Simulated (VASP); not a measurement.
# TaGa3 (I4/mmm) in VASP: single point with r2SCAN

Aim: the single point of TaGa3 with r2SCAN.

Program: VASP 6.6.1. These are calculated values, not measurements. Logs are shortened: lines on timing, memory, paths and dates and some standing lists are left out, and cuts for length are marked.

**1. The cell of the first run**

It takes space group I4/mmm (No. 139, tetragonal). The conventional cell has a = 3.773 Å, b = 3.773 Å, c = 8.899 Å, α = 90.00°, β = 90.00°, γ = 90.00°. Within 3.5 Å of Ga (site symmetry 4/mmm) lie 4 Ta at 2.67 Å and 8 Ga at 2.92 Å. Within 3.5 Å of Ga (site symmetry -4m2) lie 8 Ga at 2.67 to 2.92 Å and 4 Ta at 2.92 Å. Within 3.5 Å of Ta (site symmetry 4/mmm) lie 12 Ga at 2.67 to 2.92 Å.

**2. Single point, r2SCAN**

POSCAR

```
TaGa3
1.0
   -1.8863389700      1.8863389700      4.4495700200
    1.8863389700     -1.8863389700      4.4495700200
    1.8863389700      1.8863389700     -4.4495700200
Ga Ta
3 1
Direct
    0.5000000000      0.5000000000      0.0000000000
    0.7500000000      0.2500000000      0.5000000000
    0.2500000000      0.7500000000      0.5000000000
    0.0000000000      0.0000000000      0.0000000000
```

INCAR.step1

```
ALGO = Normal
EDIFF = 1E-4
ENCUT = 520
GGA = PE
ISMEAR = -5
LASPH = T
LCHARG = F
LMAXMIX = 4
LREAL = F
LWAVE = T
NBANDS = 33
NELM = 100
PREC = Accurate
SIGMA = 0.1
```

INCAR.step2

```
ALGO = Normal
EDIFF = 1E-6
ENCUT = 520
ISIF = 2
ISMEAR = -1
ISTART = 1
LASPH = T
LCHARG = F
LMAXMIX = 4
LMIXTAU = T
LORBIT = 11
LREAL = F
LWAVE = F
METAGGA = R2SCAN
NBANDS = 33
NELM = 100
PREC = Accurate
SIGMA = 0.1
```

KPOINTS

```
k-points
0
Gamma
  11 11 11
```

Potentials or basis: VASP PAW PBE potentials, release 64 (Ga_d, Ta_pv).

On the command line:

```bash
$ cat potpaw_PBE.64/Ga_d/POTCAR potpaw_PBE.64/Ta_pv/POTCAR > POTCAR
$ cp INCAR.step1 INCAR
$ mpirun -np 1 vasp_std > vasp.out
$ cp INCAR.step2 INCAR
$ mpirun -np 1 vasp_std > vasp.out
```

OUTCAR:

```text
EDIFF = 1E-6
   ENCUT = 520
   ISIF = 2
   ISMEAR = -1
   ISTART = 1
   LASPH = T
   LORBIT = 11
   LREAL = F
   METAGGA = R2SCAN
   NELM = 100
   PREC = Accurate

 ion  position               nearest neighbor table
   1  0.500  0.500  0.000-   4 2.67   4 2.67   4 2.67   4 2.67   3 2.92   2 2.92   3 2.92   2 2.92
                             3 2.92   3 2.92   2 2.92   2 2.92
   2  0.750  0.250  0.500-   3 2.67   3 2.67   3 2.67   3 2.67   4 2.92   1 2.92   4 2.92   1 2.92
                             1 2.92   1 2.92   4 2.92   4 2.92
   3  0.250  0.750  0.500-   2 2.67   2 2.67   2 2.67   2 2.67   4 2.92   1 2.92   4 2.92   1 2.92
                             4 2.92   4 2.92   1 2.92   1 2.92
   4  0.000  0.000  0.000-   1 2.67   1 2.67   1 2.67   1 2.67   3 2.92   2 2.92   3 2.92   2 2.92
                             2 2.92   2 2.92   3 2.92   3 2.92

  LATTYP: Found a body centered tetragonal cell.
 ALAT       =     3.7726779400
 C/A-ratio  =     2.3588390479

  Lattice vectors:

 A1 = (  -1.8863389700,   1.8863389700,   4.4495700200)
 A2 = (   1.8863389700,  -1.8863389700,   4.4495700200)
 A3 = (   1.8863389700,   1.8863389700,  -4.4495700200)

Analysis of symmetry for initial positions (statically):
=====================================================================
 Subroutine PRICEL returns:
 Original cell was already a primitive cell.

 Routine SETGRP: Setting up the symmetry group for a
 body centered tetragonal supercell.

 Subroutine GETGRP returns: Found 16 space group operations
 (whereof 16 operations were pure point group operations)
 out of a pool of 16 trial point group operations.

The static configuration has the point symmetry D_4h.

Analysis of symmetry for dynamics (positions and initial velocities):
=====================================================================
 Subroutine PRICEL returns:
 Original cell was already a primitive cell.

 Routine SETGRP: Setting up the symmetry group for a
 body centered tetragonal supercell.

 Subroutine GETGRP returns: Found 16 space group operations
 (whereof 16 operations were pure point group operations)
 out of a pool of 16 trial point group operations.

The dynamic configuration has the point symmetry D_4h.

 Subroutine INISYM returns: Found 16 space group operations
 (whereof 16 operations are pure point group operations),
 and found     1 'primitive' translations

----------------------------------------------------------------------------------------

                                     Primitive cell

  volume of cell :      63.3312

  direct lattice vectors                    reciprocal lattice vectors
    -1.886338970  1.886338970  4.449570020     0.000000000  0.265063707  0.112370408
     1.886338970 -1.886338970  4.449570020     0.265063707  0.000000000  0.112370408
     1.886338970  1.886338970 -4.449570020     0.265063707  0.265063707  0.000000000

  length of vectors
     5.187988317  5.187988317  5.187988317     0.287899075  0.287899075  0.374856689

  position of ions in fractional coordinates (direct lattice)
     0.500000000  0.500000000  0.000000000
     0.750000000  0.250000000  0.500000000
     0.250000000  0.750000000  0.500000000
     0.000000000  0.000000000  0.000000000

  ion indices of the primitive-cell ions
   primitive index   ion index
                 1           1
                 2           2
                 3           3
                 4           4

----------------------------------------------------------------------------------------

 KPOINTS: k-points

Automatic generation of k-mesh.
 Grid dimensions read from file:
 generate k-points for:   11   11   11

 Generating k-lattice:

  Cartesian coordinates                     Fractional coordinates (reciprocal lattice)
     0.000000000  0.024096701  0.010215492     0.090909091 -0.000000000  0.000000000
     0.024096701  0.000000000  0.010215492    -0.000000000  0.090909091  0.000000000
     0.024096701  0.024096701  0.000000000     0.000000000  0.000000000  0.090909091

  Length of vectors
     0.026172643  0.026172643  0.034077881

  Shift w.r.t. Gamma in fractional coordinates (k-lattice)
     0.000000000  0.000000000  0.000000000

 Subroutine IBZKPT returns following result:
 ===========================================

 Found    126 irreducible k-points:

 Following reciprocal coordinates:
            Coordinates               Weight
  0.000000  0.000000  0.000000      1.000000
  0.090909  0.000000  0.000000      8.000000
  0.181818  0.000000 -0.000000      8.000000
  0.272727 -0.000000  0.000000      8.000000
  0.363636  0.000000 -0.000000      8.000000
  0.454545  0.000000 -0.000000      8.000000
[... 16 lines left out ...]
 -0.272727  0.181818 -0.000000     16.000000
 -0.181818  0.181818  0.000000      4.000000
 [... further k-points ...]
   k-points           NKPTS =    126   k-points in BZ     NKDIM =    126   number of bands    NBANDS=     33
   number of dos      NEDOS =    301   number of ions     NIONS =      4
   total plane-waves  NPLWV =  64000
   dimension x,y,z NGX =    40 NGY =   40 NGZ =   40
   dimension x,y,z NGXF=    80 NGYF=   80 NGZF=   80
   ions per type =               3   1
   NGX,Y,Z   is equivalent  to a cutoff of  12.82, 12.82, 12.82 a.u.
   NGXF,Y,Z  is equivalent  to a cutoff of  25.64, 25.64, 25.64 a.u.
 SYSTEM =  unknown system
   PREC   = accura    normal or accurate (medium, high low for compatibility)
   ISTART =      1    job   : 0-new  1-cont  2-samecut
   ICHARG =      0    charge: 1-file 2-atom 10-const
   ISPIN  =      1    spin polarized calculation?
   LNONCOLLINEAR =      F non collinear calculations
   LSORBIT =      F    spin-orbit coupling
   LASPH  =      T    aspherical Exc in radial PAW
   ENCUT  =  520.0 eV  38.22 Ry    6.18 a.u.   9.65  9.65  9.65*2*pi/ulx,y,z
   NELM   =    100;   NELMIN=  2; NELMDL=  0     # of ELM steps
   EDIFF  = 0.1E-05   stopping-criterion for ELM
   LREAL  =      F    real-space projection
   EDIFFG = 0.1E-04   stopping-criterion for IOM
   NSW    =      0    number of steps for IOM
   IBRION =     -1    ionic relax: 0-MD 1-quasi-New 2-CG
   NFREE  =      0    steps in history (QN), initial steepest desc. (CG)
   ISIF   =      2    stress and relaxation
   ISYM   =      2    0-nonsym 1-usesym 2-fastsym
   POTIM  = 0.5000    time-step for ionic-motion
   TEBEG  =    0.0;   TEEND  =   0.0 temperature during run
   PSTRESS=    0.0 pullay stress
   NELECT =      50.0000    total number of electrons
   NUPDOWN=      -1.0000    fix difference up-down
   EMIN   =  10.00;   EMAX   =-10.00  energy-range for DOS
   EFERMI =   0.00;   METHOD = LEGACY
   ISMEAR =    -1;   SIGMA  =   0.10  broadening in eV -4-tet -1-fermi 0-gaus
   EFERMI_NEDOS =   21; number of points for ismear=-14 and -15
   IALGO  =     38    algorithm
   IMIX   =      4    mixing-type and parameters
     AMIX     =   0.40;   BMIX     =  1.00
     AMIX_MAG =   1.60;   BMIX_MAG =  1.00
  volume/ion in A,a.u.               =      15.83       106.84
  Fermi-wavevector in a.u.,A,eV,Ry     =   1.513070  2.859288 31.148914  2.289381
  Thomas-Fermi vector in A             =   2.622910
   LORBIT       =     11    0 simple, 1 ext, 2 COOP (PROOUT), +10 PAW based schemes
   METAGGA = R2SCAN    functional components
   LHFCALC =     F    Hartree Fock is set to
   AEXX    =    0.0000 exact exchange contribution
   IVDW    =     0    specifies the selected vdW correction
   LEPSILON=     F    determine dielectric tensor
   LRPA    =     F    only Hartree local field effects (RPA)
 non-spin polarized calculation
  energy-cutoff  :      520.00
  volume of cell :       63.33
 maximum number of plane-waves:      1719
   NGX = 19   NGY = 19   NGZ = 19

 number of electron      49.9999991 magnetization

 Free energy of the ion-electron system (eV)
  ---------------------------------------------------
  ext. energy  EPLUGINS =         0.00000000
  ---------------------------------------------------
  free energy    TOTEN  =       -83.69422555 eV

  energy without entropy =      -83.66769251  energy(sigma->0) =      -83.68095903

 E-fermi :   7.6127     XC(G=0): -13.5800

 val. band max:        7.5925835790   @ k =  -0.2727  -0.3636   0.2727
 cond. band min:       7.6185165071   @ k =  -0.4545  -0.4545   0.3636
 fundamental gap:      0.0259329282
 Fermi energy:         7.6126746583

 k-point     1 :       0.0000    0.0000    0.0000
  band No.  band energies     occupation
      1     -28.6245      2.00000
      2     -28.6245      2.00000
      3     -28.4829      2.00000
      4      -8.6896      2.00000
      5      -8.5475      2.00000
      6      -8.5467      2.00000
[... 25 lines left out ...]
     32      11.8850      0.00000
     33      13.3876      0.00000

 k-point     2 :       0.0909    0.0000    0.0000
  band No.  band energies     occupation
      1     -28.6296      2.00000
      2     -28.6243      2.00000
      3     -28.4826      2.00000
      4      -8.6761      2.00000
      5      -8.5470      2.00000
      6      -8.5277      2.00000
[... 25 lines left out ...]
     32      12.6966      0.00000
     33      14.0220      0.00000
[... 754 lines left out ...]
     32      13.6249      0.00000
     33      15.2676      0.00000

 k-point    24 :      -0.1818    0.1818    0.0000
  band No.  band energies     occupation
      1     -28.6437      2.00000
      2     -28.6401      2.00000
      3     -28.4800      2.00000
      4      -8.6168      2.00000
      5      -8.4837      2.00000
      6      -8.4729      2.00000
[... 25 lines left out ...]
     32      12.8731      0.00000
     33      15.2101      0.00000

 [... further k-points ...]

------------------------ aborting loop because EDIFF is reached ----------------------------------------

  FORCE on cell =-STRESS in cart. coord.  units (eV):
  Direction    XX          YY          ZZ          XY          YZ          ZX
  --------------------------------------------------------------------------------------
  -------------------------------------------------------------------------------------
  Total        0.1409209      0.1409209     -2.3733749      0.0000000      0.0000000      0.0000000
  in kB        3.5650742      3.5650742    -60.0425889      0.0000000      0.0000000      0.0000000
  external PRESSURE =     -17.6374802 kB  Pullay stress =       0.0000000 kB

 VOLUME and BASIS-vectors are now :
 -----------------------------------------------------------------------------
  energy-cutoff  :      520.00
  volume of cell :       63.33
      direct lattice vectors                 reciprocal lattice vectors
    -1.886338970  1.886338970  4.449570020     0.000000000  0.265063707  0.112370408
     1.886338970 -1.886338970  4.449570020     0.265063707  0.000000000  0.112370408
     1.886338970  1.886338970 -4.449570020     0.265063707  0.265063707  0.000000000

 POSITION                                       TOTAL-FORCE (eV/Angst)
 -----------------------------------------------------------------------------------
      0.00000      0.00000      4.44957         0.000000      0.000000     -0.000000
     -0.00000      1.88634      2.22479        -0.000000      0.000000      0.000000
      1.88634     -0.00000      2.22479        -0.000000     -0.000000      0.000000
      0.00000      0.00000      0.00000         0.000000      0.000000     -0.000000
 -----------------------------------------------------------------------------------
    total drift:                               -0.000000     -0.000000      0.000000

  FREE ENERGIE OF THE ION-ELECTRON SYSTEM (eV)
  ---------------------------------------------------
  free  energy   TOTEN  =       -83.6942255511 eV

  energy  without entropy=      -83.6676925125  energy(sigma->0) =      -83.68095903

 total charge

# of ion       s       p       d       tot
------------------------------------------
    1        0.942   0.827  10.007  11.776
    2        0.838   0.836   9.997  11.671
    3        0.838   0.836   9.997  11.671
    4        0.256   6.123   2.487   8.866
--------------------------------------------------
tot          2.875   8.621  32.488  43.984
```

Run time: 16 min. Hardware: 1 thread of Intel Xeon Platinum 8488C (Sapphire Rapids), shared host; peak memory 0.41 GiB.

What came out:

| Item | Value |
| --- | --- |
| Free energy | -83.6942 eV |
| Pressure | -1.8 GPa |
| Band gap on the k mesh | zero (bands 25 and 26 overlap by 0.74 eV) |
| Valence electrons inside the program's atomic spheres | Ga 11.78, 11.67 (each value once); Ta 8.87 |

Levels at points of the mesh, in eV from the Fermi level:
```csv
k point,band 22,band 23,band 24,band 25,band 26,band 27,band 28,band 29
"(0.00, 0.00, 0.00)",-2.84,-2.58,-2.58,-0.13,0.52,1.40,1.40,3.49
```

Caveat: the stress differs along the axes, from -6 to 0 GPa; the PAW data sets were made with another functional, which shifts forces and pressure a little; spin-orbit coupling is left out, which moves the levels of the heavy elements.

The gap in the log of VASP goes by the Fermi energy; the results here count the filled bands.